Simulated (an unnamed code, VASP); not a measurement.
## Si2Ni: VASP beside the unnamed code

Aim: how closely do two programs agree when they are given the same cell, functional and k mesh? The cell is taken from a series of runs on this material, whose earlier steps may have relaxed, scaled, displaced or heated it; both programs get it as it stands.

Program: the unnamed code. Level of theory: plane waves, with VASP 6.6.1 beside it; PBEsol. Results are calculated unless marked as measured.

### Step 1. Starting point

The structure is trigonal, space group R-3m (No. 166). Conventional cell: a = 3.887 Å, b = 3.887 Å, c = 9.200 Å, α = 90.00°, β = 90.00°, γ = 120.00°. Si has 4 Ni at 2.33 to 2.36 Å nearest. Nearest to Ni lie 8 Si at 2.33 to 2.36 Å. Farther neighbours are not listed.

### Step 2. The unnamed code: zone-centre phonons, PBEsol

The unnamed code runs on its PAW soft_1 files.

Second derivatives magnify differences that forces hide, and they need a tight electronic threshold.

Input file input.yaml:

```yaml
crystal:
  lattice:
    - [-0.0618434993, 2.6868460724, 2.6868460724]
    - [2.6868460724, -0.0618434993, 2.6868460724]
    - [2.6868460724, 2.6868460724, -0.0618434993]
  atoms:
    - { symbol: Si, position: [0.2527243702, 0.2527243702, 0.2527243702] }
    - { symbol: Si, position: [0.7472756298, 0.7472756298, 0.7472756298] }
    - { symbol: Ni, position: [0.0, 0.0, 0.0] }
kpoints:
  mp_grid: { grid: [16, 16, 16] }
hamiltonian:
  xc: pbesol
  pseudopotentials: { kind: paw, paw: { folder: soft_1 }, xc_functional: pbe }
scf:
  occupations: { method: methfessel_paxton, width: 0.2 }
output:
  eigenvalues: true
phonons:
  method: dfpt
```

Command:

```sh
$ dft run input.yaml --threads 4 --pin off --max-ram 10240MiB --backend cpu --events-out ev --progress --plain --runs-dir out
```

Numbers of over 12 decimals in the logs are rounded to 6 here.

What it wrote:

```text
Engine: dft, x86_64-unknown-linux-gnu
Pseudopotentials: kind: paw
Pseudopotential: Si, paw, valence charge 4, recommended cutoff 420 eV (normal), soft_1/Si.paw
Pseudopotential: Ni, paw, valence charge 18, recommended cutoff 420 eV (normal), soft_1/Ni.paw
Functional definition: PBEsol
  exchange = pbesol_x
  correlation = pbesol_c
Crystal: 3 atoms, lattice volume = 40.133 Å³
Basis set: ecut = 420 eV, 791 PW (Γ), exchange–correlation on 54×54×54 points (8 copies of the dense FFT grid, shifted against one another)
Bands: 17, of which v1, the nominal top of the filled ones, is band 13 counted from 1 (12 counted from 0)
Symmetry: 12 space group operations
k-points: 1098 of 4096 (irreducible under 2 space group operations, time reversal used)
Non-local potential: Si, projectors of the file, l = 0: 2, l = 1: 2, l = 2: 1
Non-local potential: Ni, projectors of the file, l = 0: 3, l = 1: 2, l = 2: 3, l = 3: 1
PAW form: soft (Blöchl's): semilocal exchange-correlation on the pseudo side does not see the compensation charge
PAW frozen core: Si, regenerated for the run's functional, and the local potential with it (the file was generated under x = pbe(κ = 0.804, μ = 0.219515), c = pbe(β = 0.066725))
PAW frozen core: Ni, regenerated for the run's functional, and the local potential with it (the file was generated under x = pbe(κ = 0.804, μ = 0.219515), c = pbe(β = 0.066725))
PAW one-centre angular grid: Si, 110 points (default); XC on 64 Gauss nodes
PAW one-centre angular grid: Ni, 590 points (default); XC on 64 Gauss nodes
Initial density: superposition of atomic densities (chi_scale 0.1, normalization cell, long waves kept (reshape's long-wave potential 0.00 eV rms))
Initial wavefunctions: pseudopotential atomic-orbital guess
Functional: x = pbesol(κ = 0.804, μ = 0.123457), c = pbesol(β = 0.046)
SCF iter   1: F=—  HF=-7050.184831 eV  |F-HF|=—  |Δ(HF+E_count)|=         —  Δρ=8.77e-2  dr2=4.05e0  ethr=3.10e-3  ⟨swp⟩=5.3  Hψ=94735  notcnv=0
preconditioner: auto → Kerker (q_TF=auto, 2.538 Å⁻¹)  [metal: Δε(μ)=0.008 eV  Ē_g=8.731 eV  σ=0.200 eV  W_gap=0.04  n_scr=14 (ndim 8)  ℏωp=24.9 eV  f_vac=0.000  D(μ)=0.74/eV (n_scr^D=0)]
SCF iter   2: F=—  HF=-7049.648905 eV  |F-HF|=—  |Δ(HF+E_count)|=   5.36e-1  S|Δr|=    0.00e0  Δρ=3.87e-2  dr2=1.10e0  ethr=3.10e-3  ⟨swp⟩=2.7  Hψ=35705  notcnv=0  defer=23
SCF iter   3: F=—  HF=-7049.336537 eV  |F-HF|=—  |Δ(HF+E_count)|=   3.12e-1  S|Δr|=    0.00e0  Δρ=2.34e-2  dr2=2.43e-1  ethr=3.10e-3  ⟨swp⟩=2.9  Hψ=36058  notcnv=0  defer=23
SCF iter   4: F=—  HF=-7049.299820 eV  |F-HF|=—  |Δ(HF+E_count)|=   3.67e-2  S|Δr|=    0.00e0  Δρ=1.02e-2  dr2=3.06e-2  ethr=9.34e-4  ⟨swp⟩=2.0  Hψ=31183  notcnv=0  defer=10
SCF iter   5: F=—  HF=-7049.299325 eV  |F-HF|=—  |Δ(HF+E_count)|=   4.95e-4  S|Δr|=    0.00e0  Δρ=5.20e-3  dr2=9.81e-3  ethr=1.18e-4  ⟨swp⟩=2.4  Hψ=25482  notcnv=0  defer=4
SCF iter   6: F=—  HF=-7049.298735 eV  |F-HF|=—  |Δ(HF+E_count)|=   5.90e-4  S|Δr|=    0.00e0  Δρ=2.52e-3  dr2=2.49e-3  ethr=3.77e-5  ⟨swp⟩=1.0  Hψ=18662  notcnv=0  defer=4
SCF iter   7: F=—  HF=-7049.298481 eV  |F-HF|=—  |Δ(HF+E_count)|=   2.54e-4  S|Δr|=    0.00e0  Δρ=4.40e-4  dr2=8.02e-5  ethr=9.58e-6  ⟨swp⟩=1.0  Hψ=18686  notcnv=0  defer=4
SCF iter   8: F=—  HF=-7049.298481 eV  |F-HF|=—  |Δ(HF+E_count)|=   1.30e-7  S|Δr|=    0.00e0  Δρ=3.66e-5  dr2=6.17e-7  ethr=3.09e-7  ⟨swp⟩=2.3  Hψ=27041  notcnv=0  defer=4
SCF iter   9: F=—  HF=-7049.298491 eV  |F-HF|=—  |Δ(HF+E_count)|=   1.04e-5  S|Δr|=    0.00e0  Δρ=7.19e-6  dr2=1.54e-8  ethr=2.37e-9  ⟨swp⟩=2.1  Hψ=28659  notcnv=0  defer=4
SCF iter  10: F=—  HF=-7049.298491 eV  |F-HF|=—  |Δ(HF+E_count)|=  9.80e-10  S|Δr|=    0.00e0  Δρ=9.32e-7  dr2=1.91e-10  ethr=5.91e-11  ⟨swp⟩=2.5  Hψ=30478  notcnv=0  defer=4
SCF iter  11: F=—  HF=-7049.298491 eV  |F-HF|=—  |Δ(HF+E_count)|=  2.14e-10  S|Δr|=    0.00e0  Δρ=3.29e-7  dr2=3.96e-11  ethr=1.00e-12  ⟨swp⟩=2.0  Hψ=28837  notcnv=0  defer=4
SCF iter  12: F=-7049.298491 eV  HF=-7049.298491 eV  |F-HF|=3.64e-12  |Δ(HF+E_count)|=  1.82e-12  S|Δr|=    0.00e0  Δρ=5.75e-8  dr2=9.28e-13  ethr=1.00e-12  ⟨swp⟩=5.4  Hψ=80896  notcnv=0
SCF 1 converged in 12 iterations: F = -7049.298491 eV  dr2 = 9.28e-13
  greatest PAW one-centre occupation: 1.000 electrons in one spin orbital (limit 2), on the Ni atom at site 2 (counted from 0), in its partial waves of l = 1
DFPT response loops at Γ: preconditioner auto → Kerker (q_TF=auto, 2.538 Å⁻¹) (partly filled bands, converged f_vac=0.000); β = 1.00, the filter's whole step (`scf.mixing.beta` (0.50) is not read by the response loops under this deck's `scf.mixing.preconditioner`; to damp them name `kerker` or `kerker_dos`, under which they read `scf.mixing.beta`, and type it under 1.00, their step now; both keys bind the ground state too); Broyden in place of MSR1
SCF converged after 12 iterations
Stability not checked: this state was not tested for a lower state beside it, because cold or Methfessel-Paxton smearing, or corrected tetrahedra, fill the levels in a way that the test cannot read (fill_not_monotonic; see scf.lower_state_search)
Free energy (F): -7049.298491 eV
Harris-Foulkes:  -7049.298491 eV  (|F-HF|=3.64e-12)
Internal energy: -7049.298472 eV  (E = F + TS)
E sigma→0 (E₀):  -7049.298487 eV
Entropy (-TS):   -0.000019 eV (-0.006 meV/atom)
Fermi energy:    12.801426 eV
--- Per-component energies (eV) ---
  E_band       = -352.477046
  E_kinetic    = 428.277299
  E_local      = -4227.510629  (includes V_loc(G=0)·N_el)
  E_nonlocal   = -75.396642
  E_hartree    = 2181.531906
  E_xc         = -227.810257
  E_vxc        = -246.127088  (∫ρ·V_xc dr)
  E_paw        = -2614.221671  (= ΣΔE_a)
  E_vpaw       = -594.784841  (= ΣTr[D̂ρ^β])
  E_aug_tail   = 0.000970  (compensation charges beyond the density's cutoff)
  E_ewald      = -2514.429859
  E_core_change = 0.260411  (= ΣΔE_core)
  E_smearing   = -0.000019  (= −TS)
  E_closure    = 0.000000  (closes the sum)
  Σ components = -7049.298491   (vs F -7049.298491, Δ=0.00e0)
--- Band table (eV; the first three rows and the last of 1098) ---
  k-point 0: bands = [... 9 lower, 9.4058, 12.3633, 14.4197, 14.4197, 14.7450, 14.8800, 14.8800, 15.5749]
  k-point 1: bands = [... 9 lower, 9.3959, 12.3029, 13.6876, 14.0519, 14.4256, 15.2701, 15.7910, 15.8392]
  k-point 2: bands = [... 9 lower, 9.3715, 11.8370, 13.2909, 13.5497, 14.0278, 15.7337, 15.9356, 16.7697]
  k-point 1097: bands = [... 9 lower, 9.6078, 9.6078, 11.2752, 11.2752, 14.1448, 14.4131, 14.4131, 15.1492]
--- Phonons (Γ-DFPT): 2 representative perturbations + reference, on 1098 of 4096 k-points (Σ response iterations 6) ---
  k mesh reduced under 2 symmetry operations, with k and −k counted as one. Each operation leaves every solved perturbation unchanged. A smaller set is not used because it would not reduce the number of displacements times k-points to solve
  ASR residual: 2.381e-5 → 0.000e0 eV/Å²; symmetrization residual: 1.572e-6 eV/Å²
  ASR residual per site (eV/Å²): 5.88e-6 5.88e-6 2.38e-5
  Γ frequencies (cm⁻¹): 0.00 0.00 0.00 283.53 283.53 307.16 307.16 316.10 334.75
  non-analytic LO–TO correction: not included (Born effective charges unavailable; polar crystals: no LO–TO splitting at Γ)
```

Wall time 2.4 min (4 threads of Intel Xeon at 2.50GHz (Skylake/Cascade Lake), shared host); peak memory 2.3 GiB.

The column dr2 measures how far the density is from self-consistency, as an energy; F and HF (Harris–Foulkes) agree once it is small.

(Continued in part 2 of 2.)

[Lines on the potential files, build, host, timing and source positions are cut from VASP's logs without a mark.]

[Logs are printed without paths, hosts, clocks, repeated set-up lines and the standing remarks that a program may print on its own settings, such as how far it seeks lower states.]

[Hosts, paths, dates, database ids (printed as entryN), source tags and the programs' standing remarks are cut or masked in the printed files.]

[VASP runs that did not converge can be left out without a line of their own.]
